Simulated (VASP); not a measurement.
# Converging a slab model of the (2 1 1) face of Li (space group 229), part 2 of 2

How far does the level below the vacuum of the (2 1 1) face of Li (space group 229) depend on the numerical settings, and how far on the functional?

VASP 6.6.1, plane waves and PAW; the level of theory is named at each step.

So far, highest filled level below the vacuum (eV): step 2 (the base run) 2.95; step 3 (another mesh, mesh points along a 4, k-mesh 4×4×1) 3.06; step 12 (a lower cutoff, ENCUT 280) 2.95; step 13 (another smearing width, SIGMA 0.02) 2.96; step 14 (another smearing width, SIGMA 0.4) 3.03.

## Step 16: Another level, functional LDA, disp none (continued)

The PAW data sets were made with PBE, though LDA sets exist; this is a small mismatch.

Numbers from this step:

* free energy (TOTEN): -15.02 eV
* energy at zero smearing: -15.02 eV
* Fermi energy: -1.517 eV
* vacuum levels: 1.519, 1.519 eV
* work functions of the upper and lower face: 3.036, 3.036 eV
* highest filled level below the vacuum: 3.036 eV

Force by atom:

| atom | x (eV/Å) | y (eV/Å) | z (eV/Å) | size |
| --- | --- | --- | --- | --- |
| Li1 | -0.025 | 0.041 | -0.163 | 0.170 |
| Li2 | 0.027 | -0.045 | -0.046 | 0.070 |
| Li3 | -0.001 | 0.001 | 0.097 | 0.097 |
| Li4 | -0.001 | 0.001 | -0.016 | 0.016 |
| Li5 | 0.001 | -0.001 | 0.016 | 0.016 |
| Li6 | 0.001 | -0.001 | -0.097 | 0.097 |
| Li7 | -0.027 | 0.045 | 0.046 | 0.070 |
| Li8 | 0.025 | -0.041 | 0.163 | 0.170 |

Against the base run its depth below the vacuum changes by +0.09 eV.

## Step 17: Another level, functional PBEsol, disp none

This step: PBEsol; plane waves and PAW (Li) (VASP 6.6.1).

INCAR reads:

```
SYSTEM = Li
PREC = Normal
ENCUT = 350
EDIFF = 1E-06
NELM = 120
ISMEAR = 0
SIGMA = 0.05
LREAL = .FALSE.
ALGO = Normal
GGA = PS
NBANDS = 12
LORBIT = 11
LWAVE = .FALSE.
LCHARG = .FALSE.
KPAR = 4
LASPH = .TRUE.
IDIPOL = 3
LDIPOL = .TRUE.
DIPOL = 0.5 0.5 0.5
LVHAR = .TRUE.
LVACPOTAV = .TRUE.
```

POSCAR reads:

```
Li
1.0
    5.8195156884      0.0000000000      0.0000000000
   -7.4066563307      2.5917898158      0.0000000000
    0.0000000000      0.0000000000     26.0286600801
Li
8
Direct
    0.7500000000      0.7500000000      0.6926464910
    0.4166666670      0.9166666670      0.6376046370
    0.0833333330      0.0833333330      0.5825627820
    0.7500000000      0.2500000000      0.5275209270
    0.4166666670      0.4166666670      0.4724790730
    0.0833333330      0.5833333330      0.4174372180
    0.7500000000      0.7500000000      0.3623953630
    0.4166666670      0.9166666670      0.3073535090
```

KPOINTS reads:

```
Automatic mesh
0
Gamma
13 13 1
0 0 0
```

PAW data sets: Li (PBE family, release 64).

Run with:

```
$ mpirun -np 4 vasp_std
```

Run time: 36 s. Hardware: 4 MPI ranks of Intel Xeon 6975P-C (Granite Rapids), shared host; peak memory 1.5 GiB; 1.9 min of CPU time.

The PAW data sets were made with PBE, which is usual practice but a small mismatch for other functionals.

Against the base run its depth below the vacuum changes by +0.02 eV.

## Step 18: Another level, functional RPBE, disp none

This step: RPBE; plane waves and PAW (Li) (VASP 6.6.1).

Changes to INCAR since step 17:

```diff
@@ -9,3 +9,3 @@
 ALGO = Normal
-GGA = PS
+GGA = RP
 NBANDS = 12
```

POSCAR is that of step 17.

KPOINTS is that of step 17.

Run with:

```
$ mpirun -np 4 vasp_std
```

It took 34 s on 4 MPI ranks; peak memory 1.5 GiB.

Against the base run its depth below the vacuum changes by -0.04 eV.

## Step 19: Another level, functional optB88-vdW, disp nonlocal

This step: optB88-vdW; plane waves and PAW (Li) (VASP 6.6.1).

Changes to INCAR since step 18:

```diff
@@ -9,3 +9,8 @@
 ALGO = Normal
-GGA = RP
+GGA = BO
+AGGAC = 0
+LUSE_VDW = .TRUE.
+PARAM1 = 0.1833333333
+PARAM2 = 0.22
+LASPH = .TRUE.
 NBANDS = 12
@@ -15,3 +20,2 @@
 KPAR = 4
-LASPH = .TRUE.
 IDIPOL = 3
```

POSCAR is that of step 18.

KPOINTS is that of step 18.

Run with:

```
$ mpirun -np 4 vasp_std
```

Wall time 4.5 min (4 MPI ranks); peak memory 3.8 GiB; 15 min of CPU time.

Against the base run its depth below the vacuum changes by +0.11 eV.

## Step 20: Another level, functional r2SCAN, disp none

This step: r2SCAN; plane waves and PAW (Li) (VASP 6.6.1).

Changes to INCAR since step 19:

```diff
@@ -9,7 +9,3 @@
 ALGO = Normal
-GGA = BO
-AGGAC = 0
-LUSE_VDW = .TRUE.
-PARAM1 = 0.1833333333
-PARAM2 = 0.22
+METAGGA = R2SCAN
 LASPH = .TRUE.
```

POSCAR is that of step 19.

KPOINTS is that of step 19.

Run with:

```
$ mpirun -np 4 vasp_std
```

The job ended after 2.1 min (4 MPI ranks; peak memory 1.6 GiB).

Against the base run its depth below the vacuum changes by -0.01 eV.

## Step 21: The series together

Times are for 4 MPI ranks of Intel Xeon 6975P-C (Granite Rapids), shared host. Results by setting:

| no. | functional | highest filled level below the vacuum (eV) | time | memory (GiB) |
| --- | --- | --- | --- | --- |
| 1 | LDA | 3.036 | 30 s | 1.2 |
| 2 | PBEsol | 2.974 | 36 s | 1.5 |
| 3 | RPBE | 2.904 | 34 s | 1.5 |
| 4 | optB88-vdW | 3.057 | 4.5 min | 3.8 |
| 5 | r2SCAN | 2.937 | 2.1 min | 1.6 |

## Step 22: All runs together

This step: slab, study of settings, base PBE; plane waves and PAW (VASP 6.6.1).

Derived from the runs above.

Numbers from this step:

```
highest filled level below the vacuum : 2.949 eV
```

Energies of other functionals are not comparable and are left out. All runs:

| change from the base run | level below the vacuum (eV) | shift (eV) | energy change (meV/atom) | core seconds |
| --- | --- | --- | --- | --- |
| base | 2.949 | 0 | 0 | 132 |
| mesh 4 x 4 | 3.061 | 0.112 | 29.6 | 43.2 |
| mesh 8 x 8 | 2.959 | 0.01 | 5 | 92 |
| mesh 20 x 20 | 2.947 | -0.002 | 0.5 | 288 |
| vacuum 5 A | - | - | -3 | 62.4 |
| vacuum 8 A | - | - | 0.1 | 84 |
| vacuum 24 A | 2.95 | 0 | 0 | 208 |
| cutoff 210 eV | 2.95 | 0 | 0.6 | 59.2 |
| cutoff 280 eV | 2.949 | 0 | 0 | 88 |
| smearing 0.02 eV | 2.962 | 0.013 | 0 | 144 |
| smearing 0.4 eV | 3.029 | 0.08 | 0.1 | 144 |
| LDA | 3.036 | 0.087 | - | 120 |
| PBEsol | 2.974 | 0.024 | - | 144 |
| RPBE | 2.904 | -0.045 | - | 136 |
| optB88-vdW | 3.057 | 0.108 | - | 1092 |
| r2SCAN | 2.937 | -0.012 | - | 500 |

## Step 23: Results

```
highest filled level below the vacuum : 2.95 eV
```

In words: The base run puts the highest filled level 2.95 eV below the vacuum at the upper face. Among the meshes tried the largest shift is 0.11 eV (mesh 4 x 4, at 0.33 times the cost). The vacuum widths shift it by about 0.01 eV or less. The lower cutoffs shift it by about 0.01 eV or less. Among the smearing widths the largest shift is 0.08 eV (smearing 0.4 eV, at 1.1 times the cost). With vacuum 5 A and vacuum 8 A no flat vacuum forms, so no level is given there, and the line on vacuum widths holds for the others alone. The functionals span 0.15 eV, from RPBE to optB88-vdW. The program warns that it found no field-free region at its default tolerance, also in runs whose level could not be checked against a flat part of the potential; that adds doubt to those levels. The thickness of the slab was not varied, and the small cell can't reconstruct. Costs come from a shared host, and the base run also writes a finer density of states, so small ratios mean little. All runs hold the atoms as cut and share one family of PAW data sets, so relaxation and each functional's own lattice are left out.

[Lines on the potential files, build, host, timing and source positions are cut from VASP's logs without a mark.]

[Logs are printed without paths, hosts, clocks, repeated set-up lines and the standing remarks that a program may print on its own settings, such as how far it seeks lower states.]

[Hosts, paths, dates, database ids (printed as entryN), source tags and the programs' standing remarks are cut or masked in the printed files.]

[Runs that stopped without an error message from VASP are left out.]

[In band tables of VASP the shares of atoms and orbitals are scaled to a sum of 1 inside the atoms' spheres.]
